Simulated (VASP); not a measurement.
# In5O8 (a cell with a defect) in VASP: electric field gradients with PBE

Aim: the electric field gradients of In5O8 (a cell with a defect) with PBE.

Program: VASP 6.6.1. These are calculated values, not measurements. Logs are shortened: lines on timing, memory, paths and dates and some standing lists are left out, and cuts for length are marked.

## Step 1: The cell of the first run

The cell holds a defect, 39 atoms: a = 8.910 Å, b = 8.910 Å, c = 8.910 Å, α = 109.47°, β = 109.47°, γ = 109.47°.

## Step 2: Electric field gradients, PBE, collinear spin

The input, INCAR:

```
PREC = Accurate
ENCUT = 520
EDIFF = 1E-8
ISMEAR = 0
SIGMA = 0.01
LREAL = F
LASPH = T
NELM = 200
ALGO = Normal
ISIF = 2
LWAVE = F
LCHARG = F
ISPIN = 2
MAGMOM = 0 0 0 0 0 0 0 0 0 0 0 0 0 0 0 0.16 0.16 -0.01 0.01 0.16 0.01 0.16 0.01 0.01 -0.01 -0.01 0.01 -0.01 0.01 0.01 0.01 0.01 0.01 0.01 -0.01 0.01 -0.01 0.16 0.16
LORBIT = 11
NUPDOWN = 1.0
GGA = PE
LEFG = T
NBANDS = 198
GGA_COMPAT = F
```

The input, KPOINTS:

```
Automatic mesh
0
Gamma
  1 1 1
  0.25 0.25 0.25
```

The input, POSCAR:

```
In5O8
1.0
   -5.1442825144      5.1442825144      5.1442825144
    5.1442825144     -5.1442825144      5.1442825144
    5.1442825144      5.1442825144     -5.1442825144
In O
15 24
Direct
    0.2839120500      0.5339120500      0.7500000000
    0.7160879500      0.4660879500      0.2500000000
    0.0000000000      0.5000000000      0.0000000000
    0.0000000000      0.0000000000      0.5000000000
    0.7500000000      0.2839120500      0.5339120500
    0.2500000000      0.7160879500      0.4660879500
    0.7839120500      0.0339120500      0.7500000000
    0.2160879500      0.9660879500      0.2500000000
    0.5339120500      0.7500000000      0.2839120500
    0.7500000000      0.7839120500      0.0339120500
    0.5000000000      0.0000000000      0.0000000000
    0.2500000000      0.2160879500      0.9660879500
    0.4660879500      0.2500000000      0.7160879500
    0.9660879500      0.2500000000      0.2160879500
    0.0339120500      0.7500000000      0.7839120500
    0.5369999000      0.7721351800      0.5442245900
    0.7721351800      0.5442245900      0.5369999000
    0.5072247000      0.2351352800      0.9630001000
    0.7720894200      0.7278648200      0.2648647200
    0.2278648200      0.4557754100      0.4630001000
    0.2720894200      0.0072247000      0.0442245900
    0.4557754100      0.4630001000      0.2278648200
    0.9557754100      0.7279105800      0.9927753000
    0.7351352800      0.2279105800      0.2721351800
    0.9630001000      0.5072247000      0.2351352800
    0.2351352800      0.9630001000      0.5072247000
    0.0442245900      0.2720894200      0.0072247000
    0.0369999000      0.4927753000      0.7648647200
    0.7279105800      0.9927753000      0.9557754100
    0.2721351800      0.7351352800      0.2279105800
    0.9927753000      0.9557754100      0.7279105800
    0.7278648200      0.2648647200      0.7720894200
    0.2648647200      0.7720894200      0.7278648200
    0.2279105800      0.2721351800      0.7351352800
    0.4927753000      0.7648647200      0.0369999000
    0.0072247000      0.0442245900      0.2720894200
    0.7648647200      0.0369999000      0.4927753000
    0.5442245900      0.5369999000      0.7721351800
    0.4630001000      0.2278648200      0.4557754100
```

Potentials or basis: VASP PAW PBE potentials, release 64 (In_d, O).

Run with:

```console
> cat potpaw_PBE.64/In_d/POTCAR potpaw_PBE.64/O/POTCAR > POTCAR
> mpirun -np 1 vasp_std > vasp.out
```

OUTCAR:

```text
PREC = Accurate
   ENCUT = 520
   EDIFF = 1E-8
   ISMEAR = 0
   LREAL = F
   LASPH = T
   NELM = 200
   ISIF = 2
   ISPIN = 2
   LORBIT = 11
   NUPDOWN = 1.0
   GGA = PE

 ion  position               nearest neighbor table
   1  0.284  0.534  0.750-  28 2.16  34 2.16  35 2.24  20 2.24  38 2.25  33 2.25  11 3.40  13 3.42
                            15 3.42  10 3.42   6 3.42   3 3.89   4 3.89  12 3.91  14 3.91   9 3.91
   2  0.716  0.466  0.250-  19 2.16  25 2.16  18 2.24  17 2.24  22 2.25  24 2.25  11 3.40  12 3.42
                            14 3.42   9 3.42   5 3.42   3 3.89   4 3.89  10 3.91  15 3.91   6 3.91
   3  0.000  0.500  0.000-  23 2.21  27 2.21  25 2.21  28 2.21  30 2.21  32 2.21   5 3.40   6 3.40
                             7 3.40   8 3.40  14 3.40  15 3.40  10 3.89  12 3.89   1 3.89   2 3.89
   4  0.000  0.000  0.500-  31 2.21  36 2.21  19 2.21  34 2.21  26 2.21  37 2.21   7 3.40   8 3.40
                             9 3.40  10 3.40  12 3.40  13 3.40   5 3.89   6 3.89  14 3.89  15 3.89
   5  0.750  0.284  0.534-  24 2.16  37 2.16  28 2.24  39 2.24  17 2.25  32 2.25   3 3.40  13 3.42
                            15 3.42   2 3.42   7 3.42   4 3.89  11 3.89   8 3.91   9 3.91  14 3.91
   6  0.250  0.716  0.466-  26 2.16  33 2.16  25 2.24  16 2.24  20 2.25  30 2.25   3 3.40   9 3.42
                            14 3.42   1 3.42   8 3.42   4 3.89  11 3.89   7 3.91  13 3.91  15 3.91
   7  0.784  0.034  0.750-  16 2.16  29 2.16  31 2.24  32 2.24  27 2.25  37 2.25   3 3.40   4 3.40
                            12 3.42  14 3.42   5 3.42   9 3.42  11 3.89   6 3.91  10 3.91  15 3.91
   8  0.216  0.966  0.250-  39 2.16  21 2.16  36 2.24  30 2.24  23 2.25  26 2.25   3 3.40   4 3.40
                            13 3.42  15 3.42   6 3.42  10 3.42  11 3.89   5 3.91  12 3.91  14 3.91
   9  0.534  0.750  0.284-  30 2.16  35 2.16  37 2.24  22 2.24  16 2.25  19 2.25   4 3.40   7 3.42
[... 23 lines left out ...]
  26  0.235  0.963  0.507-   6 2.16   4 2.21  13 2.24   8 2.25
  27  0.044  0.272  0.007-  12 2.16   3 2.21  14 2.24   7 2.25
  28  0.037  0.493  0.765-   1 2.16   3 2.21   5 2.24  15 2.25
  29  0.728  0.993  0.956-   7 2.16  11 2.21  10 2.24  14 2.25
  30  0.272  0.735  0.228-   9 2.16   3 2.21   8 2.24   6 2.25
  31  0.993  0.956  0.728-  15 2.16   4 2.21   7 2.24  12 2.25
  32  0.728  0.265  0.772-  13 2.16   3 2.21   7 2.24   5 2.25
  33  0.265  0.772  0.728-   6 2.16  11 2.21  15 2.24   1 2.25
  34  0.228  0.272  0.735-   1 2.16   4 2.21  12 2.24  13 2.25
  35  0.493  0.765  0.037-   9 2.16  11 2.21   1 2.24  10 2.25
  36  0.007  0.044  0.272-  14 2.16   4 2.21   8 2.24  10 2.25
  37  0.765  0.037  0.493-   5 2.16   4 2.21   9 2.24   7 2.25
  38  0.544  0.537  0.772-  10 2.16  13 2.24   1 2.25
  39  0.463  0.228  0.456-   8 2.16   5 2.24  13 2.25

  LATTYP: Found a body centered cubic cell.
 ALAT       =    10.2885650288

  Lattice vectors:

 A1 = (  -5.1442825144,   5.1442825144,   5.1442825144)
 A2 = (   5.1442825144,  -5.1442825144,   5.1442825144)
 A3 = (   5.1442825144,   5.1442825144,  -5.1442825144)

Analysis of symmetry for initial positions (statically):
=====================================================================
 Subroutine PRICEL returns:
 Original cell was already a primitive cell.

 Routine SETGRP: Setting up the symmetry group for a
 body centered cubic supercell.

 Subroutine GETGRP returns: Found  6 space group operations
 (whereof  6 operations were pure point group operations)
 out of a pool of 48 trial point group operations.

The static configuration has the point symmetry S_6 .

Analysis of symmetry for dynamics (positions and initial velocities):
=====================================================================
 Subroutine PRICEL returns:
 Original cell was already a primitive cell.

 Routine SETGRP: Setting up the symmetry group for a
 body centered cubic supercell.

 Subroutine GETGRP returns: Found  6 space group operations
 (whereof  6 operations were pure point group operations)
 out of a pool of 48 trial point group operations.

The dynamic configuration has the point symmetry S_6 .

Analysis of structural, dynamic, and magnetic symmetry:
=====================================================================
 Subroutine PRICEL returns:
 Original cell was already a primitive cell.

 Routine SETGRP: Setting up the symmetry group for a
 body centered cubic supercell.

[... 206 lines left out ...]
 cond. band min:       4.3257512942   @ k =   0.2500   0.2500   0.2500
 fundamental gap:     -0.2431791197
 Fermi energy:         4.3090830579

 spin component 1

 k-point     1 :       0.2500    0.2500    0.2500
  band No.  band energies     occupation
      1     -13.0163      1.00000
      2     -12.9782      1.00000
      3     -12.9782      1.00000
      4     -12.7940      1.00000
      5     -12.6629      1.00000
      6     -12.6629      1.00000
[... 173 lines left out ...]
    180      10.0636      0.00000
    181      10.0636      0.00000
 Fermi energy:         4.6008042586

 spin component 2

 k-point     1 :       0.2500    0.2500    0.2500
  band No.  band energies     occupation
      1     -13.0145      1.00000
      2     -12.9734      1.00000
      3     -12.9734      1.00000
      4     -12.7833      1.00000
      5     -12.6710      1.00000
      6     -12.6710      1.00000
[... 173 lines left out ...]
    180      10.0804      0.00000
    181      10.0804      0.00000
 [bands above 181 left out]

------------------------ aborting loop because EDIFF is reached ----------------------------------------

  FORCE on cell =-STRESS in cart. coord.  units (eV):
  Direction    XX          YY          ZZ          XY          YZ          ZX
  --------------------------------------------------------------------------------------
  -------------------------------------------------------------------------------------
  Total       -1.7555292     -1.7555292     -1.7555292     -0.7002733     -0.7002733     -0.7002733
  in kB       -5.1651651     -5.1651651     -5.1651651     -2.0603630     -2.0603630     -2.0603630
  external PRESSURE =      -5.1651651 kB  Pullay stress =       0.0000000 kB

 VOLUME and BASIS-vectors are now :
 -----------------------------------------------------------------------------
  energy-cutoff  :      520.00
  volume of cell :      544.55
      direct lattice vectors                 reciprocal lattice vectors
    -5.144282514  5.144282514  5.144282514     0.000000000  0.097195284  0.097195284
     5.144282514 -5.144282514  5.144282514     0.097195284  0.000000000  0.097195284
     5.144282514  5.144282514 -5.144282514     0.097195284  0.097195284  0.000000000

 POSITION                                       TOTAL-FORCE (eV/Angst)
 -----------------------------------------------------------------------------------
      5.14428      2.57214      0.34891        -0.816743     -0.028492      0.616890
      0.00000      2.57214      4.79538         0.816743      0.028492     -0.616890
      2.57214     -2.57214      2.57214        -0.000000     -0.000000     -0.000000
      2.57214      2.57214     -2.57214        -0.000000      0.000000     -0.000000
      0.34891      5.14428      2.57214         0.616890     -0.816743     -0.028492
      4.79538      0.00000      2.57214        -0.616890      0.816743      0.028492
[... 31 lines left out ...]
      3.93492      4.00925      1.59004         0.504203      0.433210     -0.599598
      1.13504      3.55424      1.20937        -0.433210      0.599598     -0.504203
 -----------------------------------------------------------------------------------
    total drift:                                0.000000      0.000000     -0.000000

  FREE ENERGIE OF THE ION-ELECTRON SYSTEM (eV)
  ---------------------------------------------------
  free  energy   TOTEN  =      -211.3113690013 eV

  energy  without entropy=     -211.3110035320  energy(sigma->0) =     -211.31118627

 Electric field gradients (V/A^2)
---------------------------------------------------------------------
 ion       V_xx      V_yy      V_zz      V_xy      V_xz      V_yz
---------------------------------------------------------------------
   1      -9.056     7.711     1.345    48.767     0.074     2.188
   2      -9.056     7.711     1.345    48.767     0.074     2.188
   3      -0.223    -1.557     1.781   -36.292   -40.416    36.190
   4       1.781    -0.223    -1.557   -40.416    36.190   -36.292
   5       1.345    -9.056     7.711     0.074     2.188    48.767
   6       1.345    -9.056     7.711     0.074     2.188    48.767
[... 31 lines left out ...]
  38      26.318     0.654   -26.972     3.294    -2.464    -3.917
  39       0.654   -26.972    26.318    -3.917     3.294    -2.464
---------------------------------------------------------------------

 Electric field gradients after diagonalization (V/A^2)
 (convention: |V_zz| > |V_xx| > |V_yy|)
----------------------------------------------------------------------
 ion       V_xx      V_yy      V_zz     asymmetry (V_yy - V_xx)/ V_zz
----------------------------------------------------------------------
   1      48.872     1.318   -50.191       0.947
   2      48.872     1.318   -50.191       0.947
   3     -39.737   -35.619    75.356       0.055
   4     -39.737   -35.619    75.356       0.055
   5      48.872     1.318   -50.191       0.947
   6      48.872     1.318   -50.191       0.947
[... 31 lines left out ...]
  38      26.896     0.695   -27.591       0.950
  39      26.896     0.695   -27.591       0.950
----------------------------------------------------------------------

           NMR quadrupolar parameters

 Cq : quadrupolar parameter    Cq=e*Q*V_zz/h
 eta: asymmetry parameters     (V_yy - V_xx)/ V_zz
 Q  : nuclear electric quadrupole moment in mb (millibarn)
----------------------------------------------------------------------
 ion       Cq(MHz)       eta       Q (mb)
----------------------------------------------------------------------
   1      -0.121       0.947       1.000
   2      -0.121       0.947       1.000
   3       0.182       0.055       1.000
   4       0.182       0.055       1.000
   5      -0.121       0.947       1.000
   6      -0.121       0.947       1.000
[... 31 lines left out ...]
  38      -0.067       0.950       1.000
  39      -0.067       0.950       1.000
----------------------------------------------------------------------

 total charge

# of ion       s       p       d       tot
------------------------------------------
    1        0.638   0.606  10.030  11.273
    2        0.638   0.606  10.030  11.273
    3        0.637   0.607  10.044  11.288
    4        0.637   0.607  10.044  11.288
    5        0.638   0.606  10.030  11.273
    6        0.638   0.606  10.030  11.273
[... 31 lines left out ...]
   38        1.583   3.302   0.000   4.885
   39        1.583   3.302   0.000   4.885
--------------------------------------------------
tot         47.322  90.400 150.511 288.233

 magnetization (x)

# of ion       s       p       d       tot
------------------------------------------
    1        0.000  -0.000  -0.006  -0.006
    2        0.000  -0.000  -0.006  -0.006
    3       -0.001   0.001  -0.001  -0.000
    4       -0.001   0.001  -0.001  -0.000
    5        0.000  -0.000  -0.006  -0.006
    6        0.000  -0.000  -0.006  -0.006
[... 31 lines left out ...]
   38        0.003   0.129   0.000   0.132
   39        0.003   0.129   0.000   0.132
--------------------------------------------------
tot         -0.000   0.806  -0.010   0.796
```

Run time: 29 min. Hardware: 1 thread of Intel Xeon 8259CL, shared host; peak memory 0.99 GiB.

Results:

```yaml
Free_energy: -211.3114 eV
Pressure: -0.5 GPa
Largest_force: 1.024 eV/Å
Net_moment: 1.00 μB per cell
Site_moments: In -0.01, -0.00, +0.00 (each value once); O +0.13, -0.01, +0.01 (each value once) μB
Largest_electric_field_gradient_by_atom: In -50.2, +75.4, +56.5 (each value once); O -27.6, -23.7, -19.1 (each value once) V/Å²
Valence_electrons_inside_the_program's_atomic_spheres: In 11.27, 11.29 (each value once); O 4.88, 4.98, 4.99 (each value once)
```

Forces in eV/Å, atoms in the order of the input:
```
In  -0.817 -0.028  0.617
In   0.817  0.028 -0.617
In   0.000  0.000  0.000
In   0.000  0.000  0.000
In   0.617 -0.817 -0.028
In  -0.617  0.817  0.028
In  -0.198 -0.017 -0.431
In   0.198  0.017  0.431
In  -0.028  0.617 -0.817
In  -0.431 -0.198 -0.017
In   0.000  0.000  0.000
In   0.431  0.198  0.017
In   0.028 -0.617  0.817
In   0.017  0.431  0.198
In  -0.017 -0.431 -0.198
O    0.433 -0.600  0.504
O   -0.600  0.504  0.433
O   -0.020  0.062  0.035
O    0.038 -0.025  0.166
O    0.600 -0.504 -0.433
O   -0.190 -0.082 -0.004
O   -0.504 -0.433  0.600
O    0.004  0.190  0.082
O   -0.166 -0.038  0.025
O    0.035 -0.020  0.062
O    0.062  0.035 -0.020
O   -0.004 -0.190 -0.082
O   -0.035  0.020 -0.062
O    0.190  0.082  0.004
O    0.025 -0.166 -0.038
O    0.082  0.004  0.190
O   -0.025  0.166  0.038
O    0.166  0.038 -0.025
O   -0.038  0.025 -0.166
O    0.020 -0.062 -0.035
O   -0.082 -0.004 -0.190
O   -0.062 -0.035  0.020
O    0.504  0.433 -0.600
O   -0.433  0.600 -0.504
```

Stress tensor (GPa, compression positive):
```
-0.52 -0.21 -0.21
-0.21 -0.52 -0.21
-0.21 -0.21 -0.52
```

Electric field gradients, principal values (V/Å²):
```tsv
atom	least	middle	greatest (by size)
1 In	1.318	48.872	-50.191
2 In	1.318	48.872	-50.191
3 In	-35.619	-39.737	75.356
4 In	-35.619	-39.737	75.356
5 In	1.318	48.872	-50.191
6 In	1.318	48.872	-50.191
7 In	-3.189	-53.307	56.496
8 In	-3.189	-53.307	56.496
9 In	1.318	48.872	-50.191
10 In	-3.189	-53.307	56.496
11 In	-35.619	-39.737	75.356
12 In	-3.189	-53.307	56.496
13 In	1.318	48.872	-50.191
14 In	-3.189	-53.307	56.496
15 In	-3.189	-53.307	56.496
16 O	0.695	26.896	-27.591
17 O	0.695	26.896	-27.591
18 O	3.478	24.124	-27.602
19 O	3.199	20.539	-23.739
20 O	0.695	26.896	-27.591
21 O	0.477	18.658	-19.135
22 O	0.695	26.896	-27.591
23 O	0.477	18.658	-19.135
24 O	3.199	20.539	-23.739
25 O	3.478	24.124	-27.602
26 O	3.478	24.124	-27.602
27 O	0.477	18.658	-19.135
28 O	3.478	24.124	-27.602
29 O	0.477	18.658	-19.135
30 O	3.199	20.539	-23.739
31 O	0.477	18.658	-19.135
32 O	3.199	20.539	-23.739
33 O	3.199	20.539	-23.739
34 O	3.199	20.539	-23.739
35 O	3.478	24.124	-27.602
36 O	0.477	18.658	-19.135
37 O	3.478	24.124	-27.602
38 O	0.695	26.896	-27.591
39 O	0.695	26.896	-27.591
```

Caveat: the k points lie up to 0.86 Å⁻¹ apart, too coarse for converged energies, forces and pressures; without QUAD_EFG the Cq values of the log hold for a quadrupole moment of 1 mb, not for the nuclei; spin-orbit coupling is left out, which moves the levels of the heavy elements; the total moment is fixed, so each spin has its own Fermi level and the state may be an excited one.
